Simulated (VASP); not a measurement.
# TlSn (Cmmm) in VASP: further runs

Runs on TlSn. Level: PBEsol. Tasks: single point.

Everything below comes from runs of VASP 6.6.1. Logs are shortened: lines on timing, memory, paths and dates and some standing lists are left out, and cuts for length are marked.

## 1. The cell of the first run

The structure is orthorhombic, space group Cmmm (No. 65). Conventional cell: a = 5.035 Å, b = 5.189 Å, c = 4.375 Å, α = 90.00°, β = 90.00°, γ = 90.00°. Within 4.4 Å of Tl (site symmetry mmm) lie 8 Sn at 3.34 to 3.39 Å and 6 Tl at 3.62 to 4.38 Å. Within 4.4 Å of Sn (site symmetry mmm) lie 8 Tl at 3.34 to 3.39 Å and 6 Sn at 3.62 to 4.38 Å.

## 2. Single point, PBEsol (strain +0.0300 x Voigt [0, 0, 0, 0, 0, 1])

File INCAR:

```
ALGO = Fast ; EDIFF = 1E-6
ENCUT = 520 ; GGA = PS
ISIF = 2 ; ISMEAR = 0
LASPH = T ; LCHARG = F
LREAL = F ; LWAVE = F
NBANDS = 20 ; NELM = 100
PREC = Accurate ; SIGMA = 0.15
```

File KPOINTS:

```
k-points
0
Gamma
  14 14 12
```

File POSCAR:

```
TlSn
1.0
    3.6147298654      0.0542209480      0.0000000000
    0.0542209480      3.6147298654      0.0000000000
    0.0000000000      0.0000000000      4.3750000000
Tl Sn
1 1
Direct
    0.0000000000      0.0000000000      0.0000000000
    0.5000000000      0.5000000000      0.5000000000
```

Potentials or basis: VASP PAW PBE potentials, release 64 (Tl_d, Sn_d).

Launch:

```
$ cat potpaw_PBE.64/Tl_d/POTCAR potpaw_PBE.64/Sn_d/POTCAR > POTCAR
$ mpirun -np 1 vasp_std > vasp.out
```

OUTCAR:

```text
EDIFF = 1E-6
   ENCUT = 520
   GGA = PS
   ISIF = 2
   ISMEAR = 0
   LASPH = T
   LREAL = F
   NELM = 100
   PREC = Accurate

 ion  position               nearest neighbor table
   1  0.000  0.000  0.000-   2 3.34   2 3.34   2 3.34   2 3.34   2 3.39   2 3.39   2 3.39   2 3.39

   2  0.500  0.500  0.500-   1 3.34   1 3.34   1 3.34   1 3.34   1 3.39   1 3.39   1 3.39   1 3.39

  LATTYP: Found a base centered orthorhombic cell.
 ALAT       =     5.0353199999
 B/A-ratio  =     1.0304568528
 C/A-ratio  =     0.8688623563

  Lattice vectors:

 A1 = (  -0.0542209480,  -3.6147298654,   0.0000000000)
 A2 = (   3.6147298654,   0.0542209480,   0.0000000000)
 A3 = (   0.0000000000,   0.0000000000,   4.3750000000)

Analysis of symmetry for initial positions (statically):
=====================================================================
 Subroutine PRICEL returns:
 Original cell was already a primitive cell.

 Routine SETGRP: Setting up the symmetry group for a
 base centered orthorhombic supercell.

 Subroutine GETGRP returns: Found  8 space group operations
 (whereof  8 operations were pure point group operations)
 out of a pool of  8 trial point group operations.

The static configuration has the point symmetry D_2h.

Analysis of symmetry for dynamics (positions and initial velocities):
=====================================================================
 Subroutine PRICEL returns:
 Original cell was already a primitive cell.

 Routine SETGRP: Setting up the symmetry group for a
 base centered orthorhombic supercell.

 Subroutine GETGRP returns: Found  8 space group operations
 (whereof  8 operations were pure point group operations)
 out of a pool of  8 trial point group operations.

The dynamic configuration has the point symmetry D_2h.

 Subroutine INISYM returns: Found  8 space group operations
 (whereof  8 operations are pure point group operations),
 and found     1 'primitive' translations

----------------------------------------------------------------------------------------

                                     Primitive cell

  volume of cell :      57.1521

  direct lattice vectors                    reciprocal lattice vectors
     3.614729865  0.054220948  0.000000000     0.276708105 -0.004150622  0.000000000
     0.054220948  3.614729865  0.000000000    -0.004150622  0.276708105  0.000000000
     0.000000000  0.000000000  4.375000000     0.000000000  0.000000000  0.228571429

  length of vectors
     3.615136500  3.615136500  4.375000000     0.276739233  0.276739233  0.228571429

  position of ions in fractional coordinates (direct lattice)
     0.000000000  0.000000000  0.000000000
     0.500000000  0.500000000  0.500000000

  ion indices of the primitive-cell ions
   primitive index   ion index
                 1           1
                 2           2

----------------------------------------------------------------------------------------

 KPOINTS: k-points

Automatic generation of k-mesh.
 Grid dimensions read from file:
 generate k-points for:   14   14   12

 Generating k-lattice:

  Cartesian coordinates                     Fractional coordinates (reciprocal lattice)
     0.019764865 -0.000296473  0.000000000     0.071428571  0.000000000  0.000000000
    -0.000296473  0.019764865  0.000000000     0.000000000  0.071428571  0.000000000
     0.000000000  0.000000000  0.019047619     0.000000000  0.000000000  0.083333333

  Length of vectors
     0.019767088  0.019767088  0.019047619

  Shift w.r.t. Gamma in fractional coordinates (k-lattice)
     0.000000000  0.000000000  0.000000000

 Subroutine IBZKPT returns following result:
 ===========================================

 Found    399 irreducible k-points:

 Following reciprocal coordinates:
            Coordinates               Weight
  0.000000  0.000000  0.000000      1.000000
  0.071429 -0.000000  0.000000      4.000000
  0.142857 -0.000000  0.000000      4.000000
  0.214286  0.000000  0.000000      4.000000
  0.285714  0.000000  0.000000      4.000000
  0.357143  0.000000  0.000000      4.000000
[... 16 lines left out ...]
  0.214286  0.142857  0.000000      4.000000
  0.285714  0.142857  0.000000      4.000000
 [... further k-points ...]
   k-points           NKPTS =    399   k-points in BZ     NKDIM =    399   number of bands    NBANDS=     20
   number of dos      NEDOS =    301   number of ions     NIONS =      2
   total plane-waves  NPLWV =  28224
   dimension x,y,z NGX =    28 NGY =   28 NGZ =   36
   dimension x,y,z NGXF=    56 NGYF=   56 NGZF=   72
   ions per type =               1   1
   NGX,Y,Z   is equivalent  to a cutoff of  12.88, 12.88, 13.68 a.u.
   NGXF,Y,Z  is equivalent  to a cutoff of  25.75, 25.75, 27.36 a.u.
 SYSTEM =  unknown system
   PREC   = accura    normal or accurate (medium, high low for compatibility)
   ISTART =      0    job   : 0-new  1-cont  2-samecut
   ICHARG =      2    charge: 1-file 2-atom 10-const
   ISPIN  =      1    spin polarized calculation?
   LNONCOLLINEAR =      F non collinear calculations
   LSORBIT =      F    spin-orbit coupling
   LASPH  =      T    aspherical Exc in radial PAW
   ENCUT  =  520.0 eV  38.22 Ry    6.18 a.u.   6.72  6.72  8.13*2*pi/ulx,y,z
   NELM   =    100;   NELMIN=  2; NELMDL= -5     # of ELM steps
   EDIFF  = 0.1E-05   stopping-criterion for ELM
   LREAL  =      F    real-space projection
   EDIFFG = 0.1E-04   stopping-criterion for IOM
   NSW    =      0    number of steps for IOM
   IBRION =     -1    ionic relax: 0-MD 1-quasi-New 2-CG
   NFREE  =      0    steps in history (QN), initial steepest desc. (CG)
   ISIF   =      2    stress and relaxation
   ISYM   =      2    0-nonsym 1-usesym 2-fastsym
   POTIM  = 0.5000    time-step for ionic-motion
   TEBEG  =    0.0;   TEEND  =   0.0 temperature during run
   PSTRESS=    0.0 pullay stress
   NELECT =      27.0000    total number of electrons
   NUPDOWN=      -1.0000    fix difference up-down
   EMIN   =  10.00;   EMAX   =-10.00  energy-range for DOS
   EFERMI =   0.00;   METHOD = LEGACY
   ISMEAR =     0;   SIGMA  =   0.15  broadening in eV -4-tet -1-fermi 0-gaus
   EFERMI_NEDOS =   21; number of points for ismear=-14 and -15
   IALGO  =     68    algorithm
   IMIX   =      4    mixing-type and parameters
     AMIX     =   0.40;   BMIX     =  1.00
     AMIX_MAG =   1.60;   BMIX_MAG =  1.00
  volume/ion in A,a.u.               =      28.58       192.84
  Fermi-wavevector in a.u.,A,eV,Ry     =   1.275025  2.409448 22.118843  1.625689
  Thomas-Fermi vector in A             =   2.407760
   LORBIT       =      0    0 simple, 1 ext, 2 COOP (PROOUT), +10 PAW based schemes
   GGA     = PS    functional components
   LHFCALC =     F    Hartree Fock is set to
   AEXX    =    0.0000 exact exchange contribution
   IVDW    =     0    specifies the selected vdW correction
   LEPSILON=     F    determine dielectric tensor
   LRPA    =     F    only Hartree local field effects (RPA)
 non-spin polarized calculation
 RMM-DIIS sequential band-by-band and
 Gauss-broadening in eV      SIGMA  =   0.15
  energy-cutoff  :      520.00
  volume of cell :       57.15
 maximum number of plane-waves:      1558
   NGX = 13   NGY = 13   NGZ = 17

 number of electron      26.9999987 magnetization

 Free energy of the ion-electron system (eV)
  ---------------------------------------------------
  ext. energy  EPLUGINS =         0.00000000
  ---------------------------------------------------
  free energy    TOTEN  =        -6.79249351 eV

  energy without entropy =       -6.78293479  energy(sigma->0) =       -6.78771415

 E-fermi :   6.8537     XC(G=0): -10.3225

 val. band max:        6.8514169327   @ k =   0.3571   0.2857   0.4167
 cond. band min:       6.8558991242   @ k =   0.2857   0.2857   0.0833
 fundamental gap:      0.0044821915
 Fermi energy:         6.8537048377

 k-point     1 :       0.0000    0.0000    0.0000
  band No.  band energies     occupation
      1     -14.5939      2.00000
      2     -14.5629      2.00000
      3     -14.5341      2.00000
      4     -14.5302      2.00000
      5     -14.5185      2.00000
      6      -4.6830      2.00000
[... 12 lines left out ...]
     19      15.9861      0.00000
     20      16.0263      0.00000

 k-point     2 :       0.0714   -0.0000    0.0000
  band No.  band energies     occupation
      1     -14.5912      2.00000
      2     -14.5617      2.00000
      3     -14.5347      2.00000
      4     -14.5306      2.00000
      5     -14.5195      2.00000
      6      -4.6722      2.00000
[... 12 lines left out ...]
     19      15.4543      0.00000
     20      15.9805      0.00000

 k-point     3 :       0.1429   -0.0000    0.0000
  band No.  band energies     occupation
      1     -14.5847      2.00000
      2     -14.5574      2.00000
      3     -14.5373      2.00000
      4     -14.5309      2.00000
      5     -14.5225      2.00000
      6      -4.6467      2.00000
[... 12 lines left out ...]
     19      14.7111      0.00000
     20      15.8340      0.00000

 k-point     4 :       0.2143    0.0000    0.0000
  band No.  band energies     occupation
      1     -14.5782      2.00000
      2     -14.5482      2.00000
      3     -14.5418      2.00000
      4     -14.5306      2.00000
      5     -14.5268      2.00000
      6      -4.6216      2.00000
[... 12 lines left out ...]
     19      15.4235      0.00000
     20      16.3147      0.00000

 k-point     5 :       0.2857    0.0000    0.0000
  band No.  band energies     occupation
      1     -14.5742      2.00000
      2     -14.5471      2.00000
      3     -14.5351      2.00000
      4     -14.5314      2.00000
      5     -14.5299      2.00000
      6      -4.6044      2.00000
[... 12 lines left out ...]
     19      14.7307      0.00000
     20      17.2088      0.00000
[... 353 lines left out ...]
      6      -4.6607      2.00000
[... 12 lines left out ...]
     19      15.4082      0.00000
     20      15.4875      0.00000

 k-point    22 :       0.1429    0.1429    0.0000
  band No.  band energies     occupation
      1     -14.5727      2.00000
      2     -14.5547      2.00000
      3     -14.5383      2.00000
      4     -14.5342      2.00000
      5     -14.5271      2.00000
      6      -4.5943      2.00000
[... 12 lines left out ...]
     19      14.5520      0.00000
     20      15.0014      0.00000

 k-point    23 :       0.2143    0.1429    0.0000
  band No.  band energies     occupation
      1     -14.5642      2.00000
      2     -14.5477      2.00000
      3     -14.5418      2.00000
      4     -14.5350      2.00000
      5     -14.5317      2.00000
      6      -4.5573      2.00000
[... 12 lines left out ...]
     19      14.6686      0.00000
     20      16.3890      0.00000

 k-point    24 :       0.2857    0.1429    0.0000
  band No.  band energies     occupation
      1     -14.5604      2.00000
      2     -14.5470      2.00000
      3     -14.5372      2.00000
      4     -14.5347      2.00000
      5     -14.5338      2.00000
      6      -4.5386      2.00000
[... 12 lines left out ...]
     19      14.9134      0.00000
     20      16.8110      0.00000

 [... further k-points ...]
[... 5 lines left out ...]
  --------------------------------------------------------------------------------------
  -------------------------------------------------------------------------------------
  Total       -0.7303981     -0.7303981     -0.4236539     -0.0167860      0.0000000      0.0000000
  in kB      -20.4756736    -20.4756736    -11.8765350     -0.4705728      0.0000000      0.0000000
  external PRESSURE =     -17.6092941 kB  Pullay stress =       0.0000000 kB

 VOLUME and BASIS-vectors are now :
 -----------------------------------------------------------------------------
  energy-cutoff  :      520.00
  volume of cell :       57.15
      direct lattice vectors                 reciprocal lattice vectors
     3.614729865  0.054220948  0.000000000     0.276708105 -0.004150622  0.000000000
     0.054220948  3.614729865  0.000000000    -0.004150622  0.276708105  0.000000000
     0.000000000  0.000000000  4.375000000     0.000000000  0.000000000  0.228571429

 POSITION                                       TOTAL-FORCE (eV/Angst)
 -----------------------------------------------------------------------------------
      0.00000      0.00000      0.00000         0.000000      0.000000      0.000000
      1.83448      1.83448      2.18750        -0.000000      0.000000      0.000000
 -----------------------------------------------------------------------------------
    total drift:                                0.000000      0.000000      0.000000

  FREE ENERGIE OF THE ION-ELECTRON SYSTEM (eV)
  ---------------------------------------------------
  free  energy   TOTEN  =        -6.7924935139 eV

  energy  without entropy=       -6.7829347859  energy(sigma->0) =       -6.78771415
```

Wall time 10 min (1 thread of Intel Xeon 8259CL, shared host); peak memory 0.54 GiB.

What came out:

```yaml
Free_energy: -6.7925 eV
Pressure: -1.8 GPa
Band_gap_on_the_k_mesh: zero (an odd number of electrons rules out a gap without spin polarisation)
```

Caveat: the cell differs from its parent crystal (strain +0.0300 x Voigt [0, 0, 0, 0, 0, 1]); the PAW data sets were made with another functional, which shifts forces and pressure a little; spin-orbit coupling is left out, which moves the levels of the heavy elements.

(Part 1 of 2 ends here.)
